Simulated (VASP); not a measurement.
# ScCd (Pm-3m) in VASP: single point with r2SCAN

Aim: the single point of ScCd with r2SCAN.

Everything below comes from runs of VASP 6.6.1. Logs are shortened: lines on timing, memory, paths and dates and some standing lists are left out, and cuts for length are marked.

## Step 1: The cell of the first run

It takes space group Pm-3m (No. 221, cubic). The conventional cell has a = 3.526 Å, b = 3.526 Å, c = 3.526 Å, α = 90.00°, β = 90.00°, γ = 90.00°. Sc (site symmetry m-3m) has 8 Cd at 3.05 Å and 6 Sc at 3.53 Å within 4.0 Å. Within 4.0 Å of Cd (site symmetry m-3m) lie 8 Sc at 3.05 Å and 6 Cd at 3.53 Å.

## Step 2: Single point, r2SCAN

Contents of POSCAR:

```
ScCd
1.0
    7.0525120000      0.0000000000      0.0000000000
    0.0000000000      3.5262560000      0.0000000000
    0.0000000000      0.0000000000      3.5262560000
Sc Cd
2 2
Direct
    0.2500000000      0.5000000000      0.5000000000
    0.7500000000      0.5000000000      0.5000000000
    0.0000000000      0.0000000000      0.0000000000
    0.5000000000      0.0000000000      0.0000000000
```

Contents of INCAR.step1:

```
SYSTEM = ScCd
  PREC = Accurate
  ENCUT = 550
  ISMEAR = -1
  SIGMA = 0.15
  LREAL = .False.
  LASPH = .True.
  NELM = 120
  NBANDS = 31
  GGA = PE
  ALGO = Normal
  EDIFF = 1E-5
  LWAVE = .True.
  LCHARG = .False.
  GGA_COMPAT = .False.
```

Contents of INCAR.step2:

```
SYSTEM = ScCd
  PREC = Accurate
  ENCUT = 550
  EDIFF = 1E-6
  ISMEAR = -1
  SIGMA = 0.15
  LREAL = .False.
  LASPH = .True.
  NELM = 120
  ALGO = Normal
  ISIF = 2
  LWAVE = .False.
  LCHARG = .True.
  METAGGA = R2SCAN
  LMIXTAU = .True.
  LELF = .True.
  LVHAR = .True.
  NBANDS = 31
  ISTART = 1
  GGA_COMPAT = .False.
```

Contents of KPOINTS:

```
Automatic mesh
0
Gamma
  2 4 4
  0 0 0
```

Potentials or basis: VASP PAW PBE potentials, release 64 (Sc_sv, Cd).

Launch:

```bash
$ cat potpaw_PBE.64/Sc_sv/POTCAR potpaw_PBE.64/Cd/POTCAR > POTCAR
$ cp INCAR.step1 INCAR
$ mpirun -np 1 vasp_std > vasp.out
$ cp INCAR.step2 INCAR
$ mpirun -np 1 vasp_std > vasp.out
```

OUTCAR:

```text
SYSTEM = ScCd
   PREC = Accurate
   ENCUT = 550
   EDIFF = 1E-6
   ISMEAR = -1
   LREAL = .False.
   LASPH = .True.
   NELM = 120
   ISIF = 2
   METAGGA = R2SCAN
   ISTART = 1

 ion  position               nearest neighbor table
   1  0.250  0.500  0.500-   3 3.05   4 3.05   3 3.05   4 3.05   3 3.05   4 3.05   3 3.05   4 3.05

   2  0.750  0.500  0.500-   3 3.05   4 3.05   3 3.05   4 3.05   3 3.05   4 3.05   3 3.05   4 3.05

   3  0.000  0.000  0.000-   1 3.05   2 3.05   1 3.05   2 3.05   1 3.05   2 3.05   1 3.05   2 3.05
                             4 3.53   4 3.53
   4  0.500  0.000  0.000-   1 3.05   2 3.05   1 3.05   2 3.05   1 3.05   2 3.05   1 3.05   2 3.05
                             3 3.53   3 3.53

  LATTYP: Found a simple tetragonal cell.
 ALAT       =     3.5262560000
 C/A-ratio  =     2.0000000000

  Lattice vectors:

 A1 = (   0.0000000000,   3.5262560000,   0.0000000000)
 A2 = (   0.0000000000,   0.0000000000,   3.5262560000)
 A3 = (   7.0525120000,   0.0000000000,   0.0000000000)

Analysis of symmetry for initial positions (statically):
=====================================================================
 Subroutine PRICEL returns following result:

  LATTYP: Found a simple cubic cell.
 ALAT       =     3.5262560000

  Lattice vectors:

 A1 = (   3.5262560000,   0.0000000000,   0.0000000000)
 A2 = (   0.0000000000,   3.5262560000,   0.0000000000)
 A3 = (   0.0000000000,   0.0000000000,   3.5262560000)

   2 primitive cells build up your supercell.

 Routine SETGRP: Setting up the symmetry group for a
 simple tetragonal supercell.

 Subroutine GETGRP returns: Found 16 space group operations
 (whereof 16 operations were pure point group operations)
 out of a pool of 16 trial point group operations.

The static configuration has the point symmetry D_4h.

Analysis of symmetry for dynamics (positions and initial velocities):
=====================================================================
 Subroutine PRICEL returns following result:

  LATTYP: Found a simple cubic cell.
 ALAT       =     3.5262560000

  Lattice vectors:

 A1 = (   3.5262560000,   0.0000000000,   0.0000000000)
 A2 = (   0.0000000000,   3.5262560000,   0.0000000000)
 A3 = (   0.0000000000,   0.0000000000,   3.5262560000)

   2 primitive cells build up your supercell.

 Routine SETGRP: Setting up the symmetry group for a
 simple tetragonal supercell.

 Subroutine GETGRP returns: Found 16 space group operations
 (whereof 16 operations were pure point group operations)
 out of a pool of 16 trial point group operations.

The dynamic configuration has the point symmetry D_4h.

 Subroutine INISYM returns: Found 16 space group operations
 (whereof 16 operations are pure point group operations),
 and found     2 'primitive' translations

----------------------------------------------------------------------------------------

                                     Primitive cell

  volume of cell :      43.8472

  direct lattice vectors                    reciprocal lattice vectors
     3.526256000  0.000000000  0.000000000     0.283586898  0.000000000  0.000000000
     0.000000000  3.526256000  0.000000000     0.000000000  0.283586898  0.000000000
     0.000000000  0.000000000  3.526256000     0.000000000  0.000000000  0.283586898

  length of vectors
     3.526256000  3.526256000  3.526256000     0.283586898  0.283586898  0.283586898

  position of ions in fractional coordinates (direct lattice)
     0.500000000  0.500000000  0.500000000
     0.000000000  0.000000000  0.000000000

  ion indices of the primitive-cell ions
   primitive index   ion index
                 1           1
                 2           3

----------------------------------------------------------------------------------------

 KPOINTS: Automatic mesh

Automatic generation of k-mesh.
 Grid dimensions read from file:
 generate k-points for:    2    4    4

 Generating k-lattice:

  Cartesian coordinates                     Fractional coordinates (reciprocal lattice)
     0.070896724  0.000000000  0.000000000     0.500000000  0.000000000  0.000000000
     0.000000000  0.070896724  0.000000000     0.000000000  0.250000000  0.000000000
     0.000000000  0.000000000  0.070896724     0.000000000  0.000000000  0.250000000

  Length of vectors
     0.070896724  0.070896724  0.070896724

  Shift w.r.t. Gamma in fractional coordinates (k-lattice)
     0.000000000  0.000000000  0.000000000

 Subroutine IBZKPT returns following result:
 ===========================================

 Found     12 irreducible k-points:

 Following reciprocal coordinates:
            Coordinates               Weight
  0.000000  0.000000  0.000000      1.000000
  0.500000  0.000000  0.000000      1.000000
  0.000000  0.250000  0.000000      4.000000
  0.500000  0.250000  0.000000      4.000000
  0.000000  0.500000  0.000000      2.000000
  0.500000  0.500000  0.000000      2.000000
  0.000000  0.250000  0.250000      4.000000
  0.500000  0.250000  0.250000      4.000000
  0.000000  0.500000  0.250000      4.000000
  0.500000  0.500000  0.250000      4.000000
  0.000000  0.500000  0.500000      1.000000
  0.500000  0.500000  0.500000      1.000000
   k-points           NKPTS =     12   k-points in BZ     NKDIM =     12   number of bands    NBANDS=     31
   number of dos      NEDOS =    301   number of ions     NIONS =      4
   total plane-waves  NPLWV =  42336
   dimension x,y,z NGX =    54 NGY =   28 NGZ =   28
   dimension x,y,z NGXF=   108 NGYF=   56 NGZF=   56
   ions per type =               2   2
   NGX,Y,Z   is equivalent  to a cutoff of  12.73, 13.20, 13.20 a.u.
   NGXF,Y,Z  is equivalent  to a cutoff of  25.46, 26.40, 26.40 a.u.
 SYSTEM =  ScCd
   PREC   = accura    normal or accurate (medium, high low for compatibility)
   ISTART =      1    job   : 0-new  1-cont  2-samecut
   ICHARG =      0    charge: 1-file 2-atom 10-const
   ISPIN  =      1    spin polarized calculation?
   LNONCOLLINEAR =      F non collinear calculations
   LSORBIT =      F    spin-orbit coupling
   LASPH  =      T    aspherical Exc in radial PAW
   ENCUT  =  550.0 eV  40.42 Ry    6.36 a.u.  13.49  6.74  6.74*2*pi/ulx,y,z
   NELM   =    120;   NELMIN=  2; NELMDL=  0     # of ELM steps
   EDIFF  = 0.1E-05   stopping-criterion for ELM
   LREAL  =      F    real-space projection
   EDIFFG = 0.1E-04   stopping-criterion for IOM
   NSW    =      0    number of steps for IOM
   IBRION =     -1    ionic relax: 0-MD 1-quasi-New 2-CG
   NFREE  =      0    steps in history (QN), initial steepest desc. (CG)
   ISIF   =      2    stress and relaxation
   ISYM   =      2    0-nonsym 1-usesym 2-fastsym
   POTIM  = 0.5000    time-step for ionic-motion
   TEBEG  =    0.0;   TEEND  =   0.0 temperature during run
   PSTRESS=    0.0 pullay stress
   NELECT =      46.0000    total number of electrons
   NUPDOWN=      -1.0000    fix difference up-down
   EMIN   =  10.00;   EMAX   =-10.00  energy-range for DOS
   EFERMI =   0.00;   METHOD = LEGACY
   ISMEAR =    -1;   SIGMA  =   0.15  broadening in eV -4-tet -1-fermi 0-gaus
   EFERMI_NEDOS =   21; number of points for ismear=-14 and -15
   IALGO  =     38    algorithm
   IMIX   =      4    mixing-type and parameters
     AMIX     =   0.40;   BMIX     =  1.00
     AMIX_MAG =   1.60;   BMIX_MAG =  1.00
  volume/ion in A,a.u.               =      21.92       147.95
  Fermi-wavevector in a.u.,A,eV,Ry     =   1.320293  2.494992 23.717311  1.743173
  Thomas-Fermi vector in A             =   2.450129
   LORBIT       =      0    0 simple, 1 ext, 2 COOP (PROOUT), +10 PAW based schemes
   METAGGA = R2SCAN    functional components
   LHFCALC =     F    Hartree Fock is set to
   AEXX    =    0.0000 exact exchange contribution
   IVDW    =     0    specifies the selected vdW correction
   LEPSILON=     F    determine dielectric tensor
   LRPA    =     F    only Hartree local field effects (RPA)
 non-spin polarized calculation
  energy-cutoff  :      550.00
  volume of cell :       87.69
 maximum number of plane-waves:      2588
 NGX is ok and might be reduce to    54
   NGX = 27   NGY = 13   NGZ = 13

 number of electron      46.0000007 magnetization

 Free energy of the ion-electron system (eV)
  ---------------------------------------------------
  ext. energy  EPLUGINS =         0.00000000
  ---------------------------------------------------
  free energy    TOTEN  =       -64.17901359 eV

  energy without entropy =      -63.87319686  energy(sigma->0) =      -64.02610523

 E-fermi :   3.6459     XC(G=0): -11.5047

 val. band max:        3.4906740011   @ k =   0.5000   0.2500   0.2500
 cond. band min:       3.9850181060   @ k =   0.0000   0.0000   0.0000
 fundamental gap:      0.4943441049
 Fermi energy:         3.6458967002

 k-point     1 :       0.0000    0.0000    0.0000
  band No.  band energies     occupation
      1     -48.3729      2.00000
      2     -48.3648      2.00000
      3     -26.0921      2.00000
      4     -25.9821      2.00000
      5     -25.9821      2.00000
      6     -25.9818      2.00000
[... 23 lines left out ...]
     30       6.4135      0.00000
     31       7.1971      0.00000

 k-point     2 :       0.5000    0.0000    0.0000
  band No.  band energies     occupation
      1     -48.3689      2.00000
      2     -48.3689      2.00000
      3     -26.0373      2.00000
      4     -26.0373      2.00000
      5     -25.9780      2.00000
      6     -25.9780      2.00000
[... 23 lines left out ...]
     30       6.3809      0.00000
     31       7.0470      0.00000

 k-point     3 :       0.0000    0.2500    0.0000
  band No.  band energies     occupation
      1     -48.3689      2.00000
      2     -48.3610      2.00000
      3     -26.0839      2.00000
      4     -26.0375      2.00000
      5     -26.0252      2.00000
      6     -25.9780      2.00000
[... 295 lines left out ...]
     30       7.0458      0.00000
     31       7.0461      0.00000

 k-point    12 :       0.5000    0.5000    0.5000
  band No.  band energies     occupation
      1     -48.3533      2.00000
      2     -48.3533      2.00000
      3     -26.0709      2.00000
      4     -26.0709      2.00000
      5     -26.0709      2.00000
      6     -26.0709      2.00000
[... 23 lines left out ...]
     30       6.7641      0.00000
     31       7.0174      0.00000

------------------------ aborting loop because EDIFF is reached ----------------------------------------

  FORCE on cell =-STRESS in cart. coord.  units (eV):
  Direction    XX          YY          ZZ          XY          YZ          ZX
  --------------------------------------------------------------------------------------
  -------------------------------------------------------------------------------------
  Total        0.1611825      0.1537999      0.1537999      0.0000000      0.0000000      0.0000000
  in kB        2.9448087      2.8099270      2.8099270      0.0000000      0.0000000      0.0000000
  external PRESSURE =       2.8548876 kB  Pullay stress =       0.0000000 kB

 VOLUME and BASIS-vectors are now :
 -----------------------------------------------------------------------------
  energy-cutoff  :      550.00
  volume of cell :       87.69
      direct lattice vectors                 reciprocal lattice vectors
     7.052512000  0.000000000  0.000000000     0.141793449  0.000000000  0.000000000
     0.000000000  3.526256000  0.000000000     0.000000000  0.283586898  0.000000000
     0.000000000  0.000000000  3.526256000     0.000000000  0.000000000  0.283586898

 POSITION                                       TOTAL-FORCE (eV/Angst)
 -----------------------------------------------------------------------------------
      1.76313      1.76313      1.76313         0.000000      0.000000     -0.000000
      5.28938      1.76313      1.76313         0.000000      0.000000     -0.000000
      0.00000      0.00000      0.00000        -0.000000     -0.000000      0.000000
      3.52626      0.00000      0.00000        -0.000000     -0.000000      0.000000
 -----------------------------------------------------------------------------------
    total drift:                                0.000000     -0.000000     -0.000000

  FREE ENERGIE OF THE ION-ELECTRON SYSTEM (eV)
  ---------------------------------------------------
  free  energy   TOTEN  =       -64.1790135934 eV

  energy  without entropy=      -63.8731968611  energy(sigma->0) =      -64.02610523
```

Run time: 2.1 min. Hardware: 1 thread of Intel Xeon Platinum 8259CL at 2.50GHz (Skylake/Cascade Lake), shared host; peak memory 0.21 GiB.

Results:

```
Free energy            : -64.1790 eV
Pressure               : 0.3 GPa
Band gap on the k mesh : zero (bands 23 and 24 overlap by 1.73 eV)
```

Caveat: the k points lie up to 0.45 Å⁻¹ apart, too coarse for converged energies and pressures of a metal; the PAW data sets were made with another functional, which shifts forces and pressure a little.
